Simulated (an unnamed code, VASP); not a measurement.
**Cross-check of ZnBr2 between VASP and the unnamed code**

Wanted: the spread between two codes on one cell, functional and k mesh. The cell is taken from a series of runs on this material, whose earlier steps may have relaxed, scaled, displaced or heated it; both programs get it as it stands.

Method: plane waves, with VASP 6.6.1 beside it; PBEsol, PBE and r2SCAN, in the unnamed code.

## 1. The starting structure

The cell holds 3 atoms: 2 Br and 1 Zn. Cell: a = 3.798 Å, b = 3.798 Å, c = 17.970 Å, α = 90.0°, β = 90.0°, γ = 60.0°. Vacuum lies along c.

## 2. The unnamed code: single point, PBEsol

The unnamed code runs on its default PAW (the set named soft_2) files.

With cell and atoms fixed, the geometry can't cause a difference; cores, projectors, grids and the points listed under the comparison can.

Contents of input.yaml:

```yaml
crystal:
  lattice:
    - [3.7978961322, 5.9e-09, 0.0]
    - [1.898948061, 3.2890745344, 0.0]
    - [0.0, 0.0, 17.97]
  atoms:
    - { symbol: Br, position: [0.6666666667, 0.6666666667, 0.4174439554] }
    - { symbol: Br, position: [0.3333333333, 0.3333333333, 0.5825560446] }
    - { symbol: Zn, position: [0.0, 0.0, 0.5] }
kpoints:
  mp_grid: { grid: [8, 8, 1] }
scf:
  occupations: { method: fixed }
hamiltonian:
  xc: pbesol
  pseudopotentials: { kind: paw }
output:
  optics:
    e_range: [0, 12]
    de: 0.05
    sigma: 0.1
    nscf_kmesh: { grid: [15, 15, 1] }
    bands: { spectra_wanted_up_to: 12 }
```

The run is started by

```sh
$ dft run input.yaml --threads 4 --pin off --max-ram 8192MiB --backend cpu --events-out ev --progress --plain --runs-dir out
```

Numbers of over 12 decimals in the logs are rounded to 6 here.

The log of the run:

```text
Engine: dft, x86_64-unknown-linux-gnu
Pseudopotentials: kind: paw
Pseudopotential: Br, paw, valence charge 7, recommended cutoff 420 eV (normal), Br.paw
Pseudopotential: Zn, paw, valence charge 12, recommended cutoff 420 eV (normal), Zn.paw
Functional definition: PBEsol
  exchange = pbesol_x
  correlation = pbesol_c
Crystal: 3 atoms, lattice volume = 224.473 Å³
Basis set: ecut = 420 eV, 4405 PW (Γ)
Bands: 17, of which v1, the nominal top of the filled ones, is band 13 counted from 1 (12 counted from 0)
Symmetry: 12 space group operations
Space group: P-3m1 (ITA 164), of the structure as read, at distance tolerance 6.1e-5 Å
k-points: 10 of 64
Non-local potential: Br, projectors of the file, l = 0: 2, l = 1: 2, l = 2: 2
Non-local potential: Zn, projectors of the file, l = 0: 2, l = 1: 2, l = 2: 3, l = 3: 1
PAW form: soft (Blöchl's): semilocal exchange-correlation on the pseudo side does not see the compensation charge
PAW frozen core: Br, regenerated for the run's functional, and the local potential with it (the file was generated under x = pbe(κ = 0.804, μ = 0.219515), c = pbe(β = 0.066725))
PAW frozen core: Zn, regenerated for the run's functional, and the local potential with it (the file was generated under x = pbe(κ = 0.804, μ = 0.219515), c = pbe(β = 0.066725))
PAW one-centre angular grid: Br, 110 points (default); XC on 64 Gauss nodes
PAW one-centre angular grid: Zn, 590 points (default); XC on 64 Gauss nodes
Initial density: superposition of atomic densities (neutral atoms: chi_scale 0, normalization atom), corrected by the library's trained network
Initial wavefunctions: pseudopotential atomic-orbital guess
Functional: x = pbesol(κ = 0.804, μ = 0.123457), c = pbesol(β = 0.046)
SCF iter   1: F=—  HF=-8756.245762 eV  |F-HF|=—  |Δ(HF+E_count)|=         —  Δρ=2.24e-3  dr2=1.18e-2  ethr=1.77e-3  ⟨swp⟩=6.1  Hψ=1004  notcnv=0  defer=19
preconditioner: auto → none  [insulator: Δε(μ)=3.380 eV  Ē_g=11.425 eV  n_scr=10 (ndim 8)  ℏωp=12.6 eV  f_vac=0.638  ε∞_Penn≈2.2]
SCF iter   2: F=—  HF=-8756.244017 eV  |F-HF|=—  |Δ(HF+E_count)|=   1.75e-3  Δρ=5.78e-4  dr2=1.18e-3  ethr=4.53e-5  ⟨swp⟩=2.9  Hψ=397  notcnv=0  defer=20
SCF iter   3: F=—  HF=-8756.243889 eV  |F-HF|=—  |Δ(HF+E_count)|=   1.27e-4  Δρ=3.61e-4  dr2=2.40e-4  ethr=4.55e-6  ⟨swp⟩=2.6  Hψ=309  notcnv=0  defer=20
SCF iter   4: F=—  HF=-8756.243985 eV  |F-HF|=—  |Δ(HF+E_count)|=   9.56e-5  Δρ=1.82e-4  dr2=5.10e-5  ethr=9.22e-7  ⟨swp⟩=2.3  Hψ=262  notcnv=0  defer=20
SCF iter   5: F=—  HF=-8756.244008 eV  |F-HF|=—  |Δ(HF+E_count)|=   2.33e-5  Δρ=4.22e-5  dr2=4.96e-6  ethr=1.96e-7  ⟨swp⟩=2.0  Hψ=290  notcnv=0  defer=20
SCF iter   6: F=—  HF=-8756.244007 eV  |F-HF|=—  |Δ(HF+E_count)|=   1.18e-6  Δρ=9.30e-6  dr2=1.08e-7  ethr=1.91e-8  ⟨swp⟩=2.0  Hψ=289  notcnv=0  defer=18
SCF iter   7: F=—  HF=-8756.243993 eV  |F-HF|=—  |Δ(HF+E_count)|=   1.40e-5  Δρ=1.34e-6  dr2=5.58e-9  ethr=4.16e-10  ⟨swp⟩=2.0  Hψ=295  notcnv=0  defer=16
SCF iter   8: F=—  HF=-8756.243993 eV  |F-HF|=—  |Δ(HF+E_count)|=   1.54e-9  Δρ=2.71e-7  dr2=7.38e-11  ethr=2.14e-11  ⟨swp⟩=2.2  Hψ=271  notcnv=0  defer=16
SCF iter   9: F=-8756.243993 eV  HF=-8756.243993 eV  |F-HF|=1.46e-11  |Δ(HF+E_count)|=  7.64e-11  Δρ=2.82e-8  dr2=1.71e-12  ethr=1.00e-12  ⟨swp⟩=12.6  Hψ=1050  notcnv=0
SCF 1 converged in 9 iterations: F = -8756.243993 eV  dr2 = 1.71e-12
  greatest PAW one-centre occupation: 0.989 electrons in one spin orbital (limit 2), on the Zn atom at site 2 (counted from 0), in its partial waves of l = 2
NSCF: frozen V_eff on 27 k-points
NSCF: frozen V_eff on 1 k-points
[...]
output.optics: what the bands over the 41 summed would add to eps1, eps2 and the energy-loss function is held between a lower and an upper bound (10 Lanczos steps). eps1, eps2 and their loss function (loss_summed_bands) are given on every row as the summed bands alone make them. Along an axis, on a row where the two bounds hold the loss function to about 1 % of the greater of itself and 0.5 % of |1/eps|, its cell (loss_completed) is given, with the completed eps1 and eps2 that it is formed of (a cell that is left empty reads nan in the table and null in the record). The two bounds hold it so along every axis on all 241 rows up to 12.000 eV. [rest of the remark cut]
SCF converged after 9 iterations
Free energy (F): -8756.243993 eV
Harris-Foulkes:  -8756.243993 eV  (|F-HF|=1.46e-11)
Internal energy: -8756.243993 eV  (E = F + TS)
E sigma→0 (E₀):  -8756.243993 eV
Fermi energy:    -3.541513 eV
--- Per-component energies (eV) ---
  E_band       = -218.489630
  E_kinetic    = 395.914460
  E_local      = -10946.187700  (includes V_loc(G=0)·N_el)
  E_nonlocal   = 760.863788
  E_hartree    = 5127.763531
  E_xc         = -656.259706
  E_vxc        = -257.077842  (∫ρ·V_xc dr)
  E_paw        = -6201.375436  (= ΣΔE_a)
  E_vpaw       = -427.529007  (= ΣTr[D̂ρ^β])
  E_aug_tail   = -0.000355  (compensation charges beyond the density's cutoff)
  E_ewald      = 2762.055529
  E_core_change = 0.981896  (= ΣΔE_core)
  E_smearing   = -0.000000  (= −TS)
  E_closure    = -0.000000  (closes the sum)
  Σ components = -8756.243993   (vs F -8756.243993, Δ=0.00e0)
--- Band table (eV; the first three rows and the last of 10) ---
  k-point 0: bands = [... 9 lower, -3.8297, -3.8297, -3.5752, -3.5752, -0.0971, 1.8247, 3.2651, 3.3661]
  k-point 1: bands = [... 9 lower, -4.2135, -4.0853, -4.0029, -3.5415, 0.4042, 2.4471, 3.2341, 3.5270]
  k-point 2: bands = [... 9 lower, -4.7735, -4.5288, -4.0721, -3.5974, 0.6498, 2.6495, 3.9218, 3.9858]
  k-point 9: bands = [... 9 lower, -5.9746, -5.4946, -4.1688, -3.9759, 0.6264, 4.0597, 4.1427, 5.3671]
```

The job ended after 12 s (4 threads of Intel Xeon Platinum 8488C (Sapphire Rapids), shared host; peak memory 1 GiB).

## 3. VASP: single point, PBEsol

The same cell, functional and mesh now go to VASP, with its own data sets.

Lines of VASP's logs that name or quote its potential files are left out.

Contents of INCAR:

```
SYSTEM = ZnBr2
PREC = Accurate
ENCUT = 400
EDIFF = 1E-06
NELM = 120
ISMEAR = 0
SIGMA = 0.01
LREAL = .FALSE.
ALGO = Normal
GGA = PS
NBANDS = 19
LORBIT = 11
LWAVE = .FALSE.
LCHARG = .FALSE.
ISIF = 2
LASPH = .TRUE.
GGA_COMPAT = .FALSE.
EFERMI = MIDGAP
KPAR = 2
```

Contents of POSCAR:

```
ZnBr2
1.0
    3.7978961322      0.0000000059      0.0000000000
    1.8989480610      3.2890745344      0.0000000000
    0.0000000000      0.0000000000     17.9700000000
Br Zn
2 1
Direct
    0.6666666667      0.6666666667      0.4174439554
    0.3333333333      0.3333333333      0.5825560446
    0.0000000000      0.0000000000      0.5000000000
```

Contents of KPOINTS:

```
Automatic mesh
0
Gamma
8 8 1
0 0 0
```

The projector-augmented-wave data sets are Br and Zn (PBE family, release 64).

The run is started by

```sh
$ mpirun -np 2 vasp_std
```

The log of the run:

```text
[banner, memory and clock lines left out]
running    2 mpi-ranks, on    1 nodes
 distrk:  each k-point on    1 cores,    2 groups
 distr:  one band on    1 cores,    1 groups

 POSCAR found type information on POSCAR BrZn
 POSCAR found :  2 types and       3 ions
|                                                                             |
|               ----> ADVICE to this user running VASP <----                  |
|                                                                             |
|     You enforced a specific xc type in the INCAR file but a different       |
|     [... a line on the potential file left out ...]
|     I HOPE YOU KNOW WHAT YOU ARE DOING!                                     |
|                                                                             |

 LDA part: xc-table for (Slater+PW92), standard interpolation
 POSCAR, INCAR and KPOINTS ok, starting setup
 FFT: planning ... GRIDC
 FFT: planning ... GRID_SOFT
 FFT: planning ... GRID
 WAVECAR not read
 entering main loop
       N       E                     dE             d eps       ncg     rms          rms(c)
DAV:   1     0.170857822566E+03    0.17086E+03   -0.88913E+03   380   0.895E+02
DAV:   2     0.120875022677E+02   -0.15877E+03   -0.15491E+03   530   0.211E+02
DAV:   3    -0.758007878444E+01   -0.19668E+02   -0.19603E+02   434   0.818E+01
DAV:   4    -0.804488742593E+01   -0.46481E+00   -0.46451E+00   482   0.140E+01
DAV:   5    -0.805028039745E+01   -0.53930E-02   -0.53927E-02   509   0.141E+00    0.598E+00
DAV:   6    -0.769214341841E+01    0.35814E+00   -0.84092E-01   494   0.308E+01    0.446E+00
DAV:   7    -0.767159770540E+01    0.20546E-01   -0.41463E-01   477   0.453E+00    0.117E+00
DAV:   8    -0.766864969019E+01    0.29480E-02   -0.32643E-02   484   0.240E+00    0.248E-01
DAV:   9    -0.766793341157E+01    0.71628E-03   -0.70021E-03   512   0.139E+00    0.983E-02
DAV:  10    -0.766798377369E+01   -0.50362E-04   -0.61530E-04   477   0.374E-01    0.437E-02
DAV:  11    -0.766808593968E+01   -0.10217E-03   -0.93787E-05   460   0.781E-02    0.206E-02
DAV:  12    -0.766816232446E+01   -0.76385E-04   -0.16569E-05   527   0.484E-02    0.566E-03
DAV:  13    -0.766819743510E+01   -0.35111E-04   -0.40472E-06   527   0.260E-02    0.253E-03
DAV:  14    -0.766827693026E+01   -0.79495E-04   -0.11609E-05   470   0.170E-02    0.218E-03
DAV:  15    -0.766829611221E+01   -0.19182E-04   -0.25686E-06   428   0.151E-02    0.163E-03
DAV:  16    -0.766830302607E+01   -0.69139E-05   -0.10006E-06   390   0.779E-03    0.970E-04
DAV:  17    -0.766830430939E+01   -0.12833E-05   -0.12932E-07   402   0.310E-03    0.324E-04
DAV:  18    -0.766830529843E+01   -0.98904E-06   -0.25112E-07   398   0.190E-03
   1 F= -.76683053E+01 E0= -.76683053E+01  d E =0.000000E+00
```

Parts of OUTCAR (step 3):

```text
ion  position               nearest neighbor table
   1  0.667  0.667  0.417-   3 2.65   3 2.65   3 2.65
   2  0.333  0.333  0.583-   3 2.65   3 2.65   3 2.65
   3  0.000  0.000  0.500-   1 2.65   2 2.65   1 2.65   2 2.65   2 2.65   1 2.65

  LATTYP: Found a hexagonal cell.
 ALAT       =     3.7978961322
 C/A-ratio  =     4.7315669977

 Subroutine GETGRP returns: Found 12 space group operations
 (whereof 12 operations were pure point group operations)

The static configuration has the point symmetry D_3d.

 Found     10 irreducible k-points:

   k-points           NKPTS =     10   k-points in BZ     NKDIM =     10   number of bands    NBANDS=     19

   dimension x,y,z NGX =    28 NGY =   28 NGZ =  120
   dimension x,y,z NGXF=    56 NGYF=   56 NGZF=  240

   ENCUT  =  400.0 eV  29.40 Ry    5.42 a.u.   6.19  6.19 29.30*2*pi/ulx,y,z

   NELECT =      26.0000    total number of electrons

 k-points in reciprocal lattice and weights: Automatic mesh
   0.00000000  0.00000000  0.00000000       0.016
   0.12500000 -0.00000000  0.00000000       0.094
   0.25000000 -0.00000000  0.00000000       0.094
   0.37500000 -0.00000000  0.00000000       0.094
   0.50000000 -0.00000000  0.00000000       0.047
   0.25000000  0.12500000  0.00000000       0.094
   0.37500000  0.12500000  0.00000000       0.188
   0.50000000  0.12500000  0.00000000       0.188
   0.50000000  0.25000000  0.00000000       0.094
  -0.37500000  0.25000000  0.00000000       0.094

 average (electrostatic) potential at core
       1 -68.8170       2 -68.8170       3 -42.1029

 E-fermi :  -2.9381

 k-point     1 :       0.0000    0.0000    0.0000
  band No.  band energies     occupation
    ...
      9      -5.4077      2.00000
     10      -4.9314      2.00000
     11      -4.9314      2.00000
     12      -4.6766      2.00000
     13      -4.6766      2.00000
     14      -1.2064      0.00000
     15       0.7151      0.00000
     16       2.1882      0.00000
     17       2.2650      0.00000
     18       3.1830      0.00000
    ...

 k-point     2 :       0.1250   -0.0000    0.0000
  band No.  band energies     occupation
    ...
      9      -5.6543      2.00000
     10      -5.3160      2.00000
     11      -5.1877      2.00000
     12      -5.1050      2.00000
     13      -4.6427      2.00000
     14      -0.7047      0.00000
     15       1.3378      0.00000
     16       2.1356      0.00000
     17       2.4252      0.00000
     18       2.8557      0.00000
    ...

 k-point     3 :       0.2500   -0.0000    0.0000
  band No.  band energies     occupation
    ...
      9      -6.7349      2.00000
     10      -5.8765      2.00000
     11      -5.6322      2.00000
     12      -5.1743      2.00000
     13      -4.6987      2.00000
     14      -0.4603      0.00000
     15       1.5397      0.00000
     16       2.8200      0.00000
     17       2.8874      0.00000
     18       3.5442      0.00000
    ...

  Total       -1.3425636     -1.3425636     -0.9370639     -0.0000000     -0.0000000     -0.0000000
  in kB       -9.5825383     -9.5825383     -6.6882873     -0.0000000     -0.0000000     -0.0000000
  external PRESSURE =      -8.6177880 kB  Pullay stress =       0.0000000 kB

  energy-cutoff  :      400.00
  volume of cell :      224.47
      direct lattice vectors                 reciprocal lattice vectors
     3.797896132  0.000000006  0.000000000     0.263303673 -0.152018446  0.000000000
     1.898948061  3.289074534  0.000000000    -0.000000000  0.304036893  0.000000000
     0.000000000  0.000000000 17.970000000     0.000000000  0.000000000  0.055648303

 POSITION                                       TOTAL-FORCE (eV/Angst)
 -----------------------------------------------------------------------------------
      3.79790      2.19272      7.50147         0.000000      0.000000      0.284242
      1.89895      1.09636     10.46853         0.000000     -0.000000     -0.284242
      0.00000      0.00000      8.98500        -0.000000     -0.000000      0.000000
 -----------------------------------------------------------------------------------
    total drift:                               -0.000000     -0.000000      0.000000

  FREE ENERGIE OF THE ION-ELECTRON SYSTEM (eV)
  ---------------------------------------------------
  free  energy   TOTEN  =        -7.6683052984 eV

  energy  without entropy=       -7.6683052984  energy(sigma->0) =       -7.66830530

 total charge
# of ion       s       p       d       tot
------------------------------------------
    1        1.609   3.205   0.016   4.830
    2        1.609   3.205   0.016   4.830
    3        0.428   0.321   9.817  10.566
--------------------------------------------------
tot          3.646   6.731   9.849  20.226

[... 3 further parts left out ...]
```

## 4. Differences

Known differences besides the potentials themselves: fixed occupations in the unnamed code, narrow Gaussian smearing in VASP; the cutoff is 420 eV in the unnamed code and 400 eV in VASP; the unnamed code makes its cores anew for this functional, VASP keeps those of its PBE data sets. Total energies have different zeros and are not compared.

The two programs side by side:

| quantity | unnamed code | VASP | difference |
| --- | --- | --- | --- |
| gap on the k mesh (eV) | 3.419 | 3.409 | +0.010 |

A gap on the mesh is an upper bound, since the band edges may lie between its points. Where the cell holds vacuum, a pressure given here is an average over it and none of the material.

## 5. VASP: single point, PBE

A single point takes one fixed geometry, so differences don't come from the geometry; what else differs is listed under the comparison.

Changes to INCAR since step 3:

```diff
@@ -9,3 +9,3 @@
 ALGO = Normal
-GGA = PS
+GGA = PE
 NBANDS = 19
```

Contents of POSCAR:

```
ZnBr2
1.0
    3.8738540549      0.0000000060      0.0000000000
    1.9369270222      3.3548560251      0.0000000000
    0.0000000000      0.0000000000     17.9700000000
Br Zn
2 1
Direct
    0.6666666667      0.6666666667      0.4174439554
    0.3333333333      0.3333333333      0.5825560446
    0.0000000000      0.0000000000      0.5000000000
```

KPOINTS is that of step 3.

The run is started by

```sh
$ mpirun -np 2 vasp_std
```

The log of the run:

```text
[banner, memory and clock lines left out]
running    2 mpi-ranks, on    1 nodes
[...]
LDA part: xc-table for (Slater+PW92), standard interpolation
 POSCAR, INCAR and KPOINTS ok, starting setup
[...]
entering main loop
       N       E                     dE             d eps       ncg     rms          rms(c)
DAV:   1     0.169224012384E+03    0.16922E+03   -0.88042E+03   388   0.893E+02
DAV:   2     0.138428010668E+02   -0.15538E+03   -0.15012E+03   509   0.215E+02
DAV:   3    -0.675770455254E+01   -0.20601E+02   -0.20524E+02   431   0.822E+01
DAV:   4    -0.724934214596E+01   -0.49164E+00   -0.49134E+00   479   0.143E+01
[...]
DAV:  16    -0.682246955187E+01   -0.90769E-05   -0.18329E-06   380   0.682E-03    0.116E-03
DAV:  17    -0.682247131720E+01   -0.17653E-05   -0.42114E-07   409   0.478E-03    0.658E-04
DAV:  18    -0.682247105016E+01    0.26704E-06   -0.31119E-07   384   0.354E-03
   1 F= -.68224711E+01 E0= -.68224711E+01  d E =0.000000E+00
```

OUTCAR, selected parts (step 5):

```text
  Total       -1.0169638     -1.0169638     -0.5440997      0.0000000     -0.0000000      0.0000000
  in kB       -6.9767127     -6.9767127     -3.7327068      0.0000000     -0.0000000      0.0000000
  external PRESSURE =      -5.8953774 kB  Pullay stress =       0.0000000 kB

 POSITION                                       TOTAL-FORCE (eV/Angst)
 -----------------------------------------------------------------------------------
      3.87385      2.23657      7.50147         0.000000      0.000000      0.152747
      1.93693      1.11829     10.46853        -0.000000     -0.000000     -0.152747
      0.00000      0.00000      8.98500        -0.000000      0.000000      0.000000
 -----------------------------------------------------------------------------------
    total drift:                               -0.000000     -0.000000      0.000000

  FREE ENERGIE OF THE ION-ELECTRON SYSTEM (eV)
  ---------------------------------------------------
  free  energy   TOTEN  =        -6.8224710502 eV

  energy  without entropy=       -6.8224710502  energy(sigma->0) =       -6.82247105

[... 1 part as in an earlier step ...]

[... 2 further parts left out ...]
[key lines of the parts left out:]
E-fermi :  -3.1360
```

## 6. The unnamed code: single point, PBE

The same cell, functional and mesh now go to the unnamed code, which takes its cutoff from its data sets.

The cell is taken from a series of runs on this material, whose earlier steps may have relaxed, scaled, displaced or heated it; both programs get it as it stands.

Changes to input.yaml since step 2:

```diff
@@ -2,4 +2,4 @@
   lattice:
-    - [3.7978961322, 5.9e-09, 0.0]
-    - [1.898948061, 3.2890745344, 0.0]
+    - [3.8738540549, 6.0e-09, 0.0]
+    - [1.9369270222, 3.3548560251, 0.0]
     - [0.0, 0.0, 17.97]
@@ -14,3 +14,3 @@
 hamiltonian:
-  xc: pbesol
+  xc: pbe
   pseudopotentials: { kind: paw }
```

The run is started by

```sh
$ dft run input.yaml --threads 4 --pin off --max-ram 8192MiB --backend cpu --events-out ev --progress --plain --runs-dir out
```

The log of the run:

```text
[...]
Crystal: 3 atoms, lattice volume = 233.542 Å³
Basis set: ecut = 420 eV, 4597 PW (Γ)
Bands: 17, of which v1, the nominal top of the filled ones, is band 13 counted from 1 (12 counted from 0)
Symmetry: 12 space group operations
[...]
k-points: 10 of 64
[...]
Fermi energy:    -3.741327 eV
[...]
--- Band table (eV; the first three rows and the last of 10) ---
  k-point 0: bands = [... 9 lower, -4.0046, -4.0046, -3.7883, -3.7883, -0.3981, 1.7252, 3.1011, 3.1963]
  k-point 1: bands = [... 9 lower, -4.2677, -4.2489, -4.1373, -3.7413, 0.0595, 2.2899, 3.0458, 3.3553]
  k-point 2: bands = [... 9 lower, -4.8123, -4.6586, -4.1439, -3.7785, 0.3380, 2.5073, 3.7126, 3.8145]
  k-point 9: bands = [... 9 lower, -5.9644, -5.4701, -4.2463, -4.0721, 0.3819, 3.9638, 4.0579, 5.1422]
[key lines of the parts left out:]
SCF converged after 9 iterations
Free energy (F): -8887.829433 eV
```

Run time: 13 s. Hardware: 4 threads of Intel Xeon Platinum 8488C (Sapphire Rapids), shared host; peak memory 1.1 GiB.

## 7. Comparison

The two programs side by side:

```
              quantity  unnamed  VASP  difference
gap on the k mesh (eV)   3.343  3.337      +0.007
```

A gap on the mesh is an upper bound, since the band edges may lie between its points. Where the cell holds vacuum, a pressure given here is an average over it and none of the material.

(Part 1 of 2 ends here.)

[Lines on the potential files, build, host, timing and source positions are cut from VASP's logs without a mark.]

[Logs are printed without paths, hosts, clocks, repeated set-up lines and the standing remarks that a program may print on its own settings, such as how far it seeks lower states.]

[Hosts, paths, dates, database ids (printed as entryN), source tags and the programs' standing remarks are cut or masked in the printed files.]

[VASP runs that did not converge can be left out without a line of their own.]
